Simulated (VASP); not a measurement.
# LuIO (P4/nmm) in VASP: single point with LDA

Aim: the single point of LuIO with LDA.

Program: VASP 6.6.1. These are calculated values, not measurements. Logs are shortened: lines on timing, memory, paths and dates and some standing lists are left out, and cuts for length are marked.

### Step 1. The cell of the first run

It takes space group P4/nmm (No. 129, tetragonal). Conventional cell: a = 3.858 Å, b = 3.858 Å, c = 9.189 Å, α = 90.00°, β = 90.00°, γ = 90.00°. Within 2.9 Å of Lu (site symmetry 4mm) lie 4 O at 2.20 Å. Within 4.4 Å of I (site symmetry 4mm) lie 5 Lu at 3.31 to 4.02 Å and 4 O at 3.52 Å and 8 I at 3.86 to 4.28 Å. Within 2.9 Å of O (site symmetry -4m2) lie 4 Lu at 2.20 Å and 4 O at 2.73 Å.

### Step 2. Single point, LDA

INCAR

```
SYSTEM = LuIO
ALGO = Normal
EDIFF = 1E-6
ENCUT = 520
GGA = CA
ISIF = 2
ISMEAR = 0
LASPH = .TRUE.
LCHARG = .TRUE.
LELF = .TRUE.
LREAL = .FALSE.
LVHAR = .TRUE.
LWAVE = .FALSE.
NBANDS = 47
NELM = 80
PREC = Accurate
SIGMA = 0.01
```

KPOINTS

```
k-points
0
G
  5 5 2
  0 0 0
```

POSCAR

```
LuIO
1.0
    3.8585000000      0.0000000000      0.0000000000
    0.0000000000      3.8585000000      0.0000000000
    0.0000000000      0.0000000000      9.1890000000
Lu I O
2 2 2
Direct
    0.0000000000      0.5000000000      0.3838600000
    0.5000000000      0.0000000000      0.6161400000
    0.5000000000      0.0000000000      0.1791800000
    0.0000000000      0.5000000000      0.8208200000
    0.0000000000      0.0000000000      0.5000000000
    0.5000000000      0.5000000000      0.5000000000
```

Potentials or basis: VASP PAW PBE potentials, release 64 (Lu, I, O).

Launch:

```console
$ cat potpaw_PBE.64/Lu/POTCAR potpaw_PBE.64/I/POTCAR potpaw_PBE.64/O/POTCAR > POTCAR
$ mpirun -np 1 vasp_std > vasp.out
```

OUTCAR:

```text
SYSTEM = LuIO
   EDIFF = 1E-6
   ENCUT = 520
   GGA = CA
   ISIF = 2
   ISMEAR = 0
   LASPH = .TRUE.
   LREAL = .FALSE.
   NELM = 80
   PREC = Accurate

 ion  position               nearest neighbor table
   1  0.000  0.500  0.384-   5 2.20   6 2.20   5 2.20   6 2.20   3 3.31   3 3.31   3 3.31   3 3.31
                             2 3.46   2 3.46   2 3.46   2 3.46
   2  0.500  0.000  0.616-   5 2.20   6 2.20   6 2.20   5 2.20   4 3.31   4 3.31   4 3.31   4 3.31
                             1 3.46   1 3.46   1 3.46   1 3.46
   3  0.500  0.000  0.179-   1 3.31   1 3.31   1 3.31   1 3.31
   4  0.000  0.500  0.821-   2 3.31   2 3.31   2 3.31   2 3.31
   5  0.000  0.000  0.500-   1 2.20   2 2.20   1 2.20   2 2.20
   6  0.500  0.500  0.500-   1 2.20   2 2.20   2 2.20   1 2.20

  LATTYP: Found a simple tetragonal cell.
 ALAT       =     3.8585000000
 C/A-ratio  =     2.3814953998

  Lattice vectors:

 A1 = (   3.8585000000,   0.0000000000,   0.0000000000)
 A2 = (   0.0000000000,   3.8585000000,   0.0000000000)
 A3 = (   0.0000000000,   0.0000000000,   9.1890000000)

Analysis of symmetry for initial positions (statically):
=====================================================================
 Subroutine PRICEL returns:
 Original cell was already a primitive cell.

 Routine SETGRP: Setting up the symmetry group for a
 simple tetragonal supercell.

 Subroutine GETGRP returns: Found 16 space group operations
 (whereof  8 operations were pure point group operations)
 out of a pool of 16 trial point group operations.

The static configuration has the point symmetry D_2d.
 The point group associated with its full space group is D_4h.

Analysis of symmetry for dynamics (positions and initial velocities):
=====================================================================
 Subroutine PRICEL returns:
 Original cell was already a primitive cell.

 Routine SETGRP: Setting up the symmetry group for a
 simple tetragonal supercell.

 Subroutine GETGRP returns: Found 16 space group operations
 (whereof  8 operations were pure point group operations)
 out of a pool of 16 trial point group operations.

The dynamic configuration has the point symmetry D_2d.
 The point group associated with its full space group is D_4h.

[... 91 lines left out ...]
   ENCUT  =  520.0 eV  38.22 Ry    6.18 a.u.   7.17  7.17 17.09*2*pi/ulx,y,z
   NELM   =     80;   NELMIN=  2; NELMDL= -5     # of ELM steps
   EDIFF  = 0.1E-05   stopping-criterion for ELM
   LREAL  =      F    real-space projection
   EDIFFG = 0.1E-04   stopping-criterion for IOM
   NSW    =      0    number of steps for IOM
   IBRION =     -1    ionic relax: 0-MD 1-quasi-New 2-CG
   NFREE  =      0    steps in history (QN), initial steepest desc. (CG)
   ISIF   =      2    stress and relaxation
   ISYM   =      2    0-nonsym 1-usesym 2-fastsym
   POTIM  = 0.5000    time-step for ionic-motion
   TEBEG  =    0.0;   TEEND  =   0.0 temperature during run
   PSTRESS=    0.0 pullay stress
   NELECT =      76.0000    total number of electrons
   NUPDOWN=      -1.0000    fix difference up-down
   EMIN   =  10.00;   EMAX   =-10.00  energy-range for DOS
   EFERMI =   0.00;   METHOD = LEGACY
   ISMEAR =     0;   SIGMA  =   0.01  broadening in eV -4-tet -1-fermi 0-gaus
   EFERMI_NEDOS =   21; number of points for ismear=-14 and -15
   IALGO  =     38    algorithm
   IMIX   =      4    mixing-type and parameters
     AMIX     =   0.40;   BMIX     =  1.00
     AMIX_MAG =   1.60;   BMIX_MAG =  1.00
  volume/ion in A,a.u.               =      22.80       153.87
  Fermi-wavevector in a.u.,A,eV,Ry     =   1.345791  2.543176 24.642237  1.811153
  Thomas-Fermi vector in A             =   2.473675
   LORBIT       =      0    0 simple, 1 ext, 2 COOP (PROOUT), +10 PAW based schemes
   GGA     = CA    functional components
   LHFCALC =     F    Hartree Fock is set to
   AEXX    =    0.0000 exact exchange contribution
   IVDW    =     0    specifies the selected vdW correction
   LEPSILON=     F    determine dielectric tensor
   LRPA    =     F    only Hartree local field effects (RPA)
 non-spin polarized calculation
 Gauss-broadening in eV      SIGMA  =   0.01
  energy-cutoff  :      520.00
  volume of cell :      136.81
 maximum number of plane-waves:      3718
 NGX is ok and might be reduce to    30
   NGX = 15   NGY = 15   NGZ = 35

 number of electron      76.0000023 magnetization

 Free energy of the ion-electron system (eV)
  ---------------------------------------------------
  ext. energy  EPLUGINS =         0.00000000
  ---------------------------------------------------
  free energy    TOTEN  =       -42.21304631 eV

  energy without entropy =      -42.21304631  energy(sigma->0) =      -42.21304631

 E-fermi :   2.7587     XC(G=0): -10.2764

 val. band max:        2.7041438460   @ k =   0.4000   0.0000   0.0000
 cond. band min:       5.7981973394   @ k =   0.0000   0.0000   0.0000
 fundamental gap:      3.0940534934
 Fermi energy:         2.7587015232

 k-point     1 :       0.0000    0.0000    0.0000
  band No.  band energies     occupation
      1     -51.8367      2.00000
      2     -51.8110      2.00000
      3     -23.1509      2.00000
      4     -22.7893      2.00000
      5     -22.7893      2.00000
      6     -22.7577      2.00000
[... 589 lines left out ...]
     46       8.4547      0.00000
     47       9.7553      0.00000

------------------------ aborting loop because EDIFF is reached ----------------------------------------

  FORCE on cell =-STRESS in cart. coord.  units (eV):
  Direction    XX          YY          ZZ          XY          YZ          ZX
  --------------------------------------------------------------------------------------
  -------------------------------------------------------------------------------------
  Total       -3.7222845     -3.7222845     -2.6251899      0.0000000      0.0000000      0.0000000
  in kB      -43.5928120    -43.5928120    -30.7444022      0.0000000      0.0000000      0.0000000
  external PRESSURE =     -39.3100088 kB  Pullay stress =       0.0000000 kB

 VOLUME and BASIS-vectors are now :
 -----------------------------------------------------------------------------
  energy-cutoff  :      520.00
  volume of cell :      136.81
      direct lattice vectors                 reciprocal lattice vectors
     3.858500000  0.000000000  0.000000000     0.259168070  0.000000000  0.000000000
     0.000000000  3.858500000  0.000000000     0.000000000  0.259168070  0.000000000
     0.000000000  0.000000000  9.189000000     0.000000000  0.000000000  0.108825770

 POSITION                                       TOTAL-FORCE (eV/Angst)
 -----------------------------------------------------------------------------------
      0.00000      1.92925      3.52729        -0.000000     -0.000000      0.378568
      1.92925      0.00000      5.66171         0.000000      0.000000     -0.378568
      1.92925      0.00000      1.64649         0.000000      0.000000      0.208064
      0.00000      1.92925      7.54251         0.000000      0.000000     -0.208064
      0.00000      0.00000      4.59450        -0.000000      0.000000      0.000000
      1.92925      1.92925      4.59450         0.000000     -0.000000      0.000000
 -----------------------------------------------------------------------------------
    total drift:                                0.000000      0.000000      0.000000

  FREE ENERGIE OF THE ION-ELECTRON SYSTEM (eV)
  ---------------------------------------------------
  free  energy   TOTEN  =       -42.2130463123 eV

  energy  without entropy=      -42.2130463123  energy(sigma->0) =      -42.21304631
```

OSZICAR:

```text
N       E                     dE             d eps       ncg     rms          rms(c)
DAV:   1     0.730222878190E+03    0.73022E+03   -0.30181E+04  1723   0.487E+03
DAV:   2     0.101473319576E+03   -0.62875E+03   -0.59279E+03  1336   0.875E+02
DAV:   3    -0.313132056324E+02   -0.13279E+03   -0.12929E+03  1292   0.209E+02
DAV:   4    -0.465646416107E+02   -0.15251E+02   -0.15135E+02  1592   0.644E+01
DAV:   5    -0.476367912638E+02   -0.10721E+01   -0.10690E+01  1945   0.145E+01    0.167E+01
DAV:   6    -0.422010644132E+02    0.54357E+01   -0.23341E+01  2084   0.502E+01    0.773E+00
DAV:   7    -0.423725149211E+02   -0.17145E+00   -0.41991E+00  1634   0.125E+01    0.508E+00
DAV:   8    -0.423722895164E+02    0.22540E-03   -0.24306E+00  2034   0.181E+01    0.284E+00
DAV:   9    -0.421966816812E+02    0.17561E+00   -0.77980E-01  2017   0.140E+01    0.807E-01
DAV:  10    -0.422125449493E+02   -0.15863E-01   -0.24231E-01  1531   0.231E+00    0.325E-01
DAV:  11    -0.422130049552E+02   -0.46001E-03   -0.75599E-03  1520   0.127E+00    0.137E-01
DAV:  12    -0.422130442360E+02   -0.39281E-04   -0.16674E-03  1644   0.371E-01    0.359E-02
DAV:  13    -0.422130458829E+02   -0.16469E-05   -0.26658E-04  1952   0.304E-01    0.252E-02
DAV:  14    -0.422130466506E+02   -0.76770E-06   -0.60479E-05  1611   0.736E-02    0.130E-02
DAV:  15    -0.422130457023E+02    0.94832E-06   -0.24166E-05  1720   0.528E-02    0.460E-03
DAV:  16    -0.422130463123E+02   -0.61001E-06   -0.71092E-06  1188   0.153E-02
   1 F= -.42213046E+02 E0= -.42213046E+02  d E =-.534030E-16
```

Run time: 4 min. Hardware: 1 thread of Intel Xeon (Emerald Rapids), shared host; peak memory 0.24 GiB.

Results:

```
Free energy            : -42.2130 eV
Pressure               : -3.9 GPa
Largest force          : 0.379 eV/Å
Band gap on the k mesh : 3.09 eV (least direct gap 3.26 eV)
```

Forces on the atoms (eV/Å):
```
Lu   0.000  0.000  0.379
Lu   0.000  0.000 -0.379
I    0.000  0.000  0.208
I    0.000  0.000 -0.208
O    0.000  0.000  0.000
O    0.000  0.000  0.000
```

Stress tensor (GPa, compression positive):
```
-4.36  0.00  0.00
 0.00 -4.36  0.00
 0.00  0.00 -3.07
```

Levels at points of the mesh, in eV from the valence-band top:
| k point | band 35 | band 36 | band 37 | band 38 | band 39 | band 40 | band 41 | band 42 |
| --- | --- | --- | --- | --- | --- | --- | --- | --- |
| (0.00, 0.00, 0.00) | -0.60 | -0.42 | -0.17 | -0.17 | 3.09 | 3.51 | 4.23 | 4.38 |
| (0.00, 0.00, 0.50) | -0.43 | -0.43 | -0.33 | -0.33 | 3.27 | 3.68 | 4.23 | 4.49 |

Caveat: the cell stands under tension; the PAW data sets were made with another functional, which shifts forces and pressure a little; spin-orbit coupling is left out, which moves the levels of the heavy elements. LDA gaps usually lie below the measured ones, often by a third to a half.
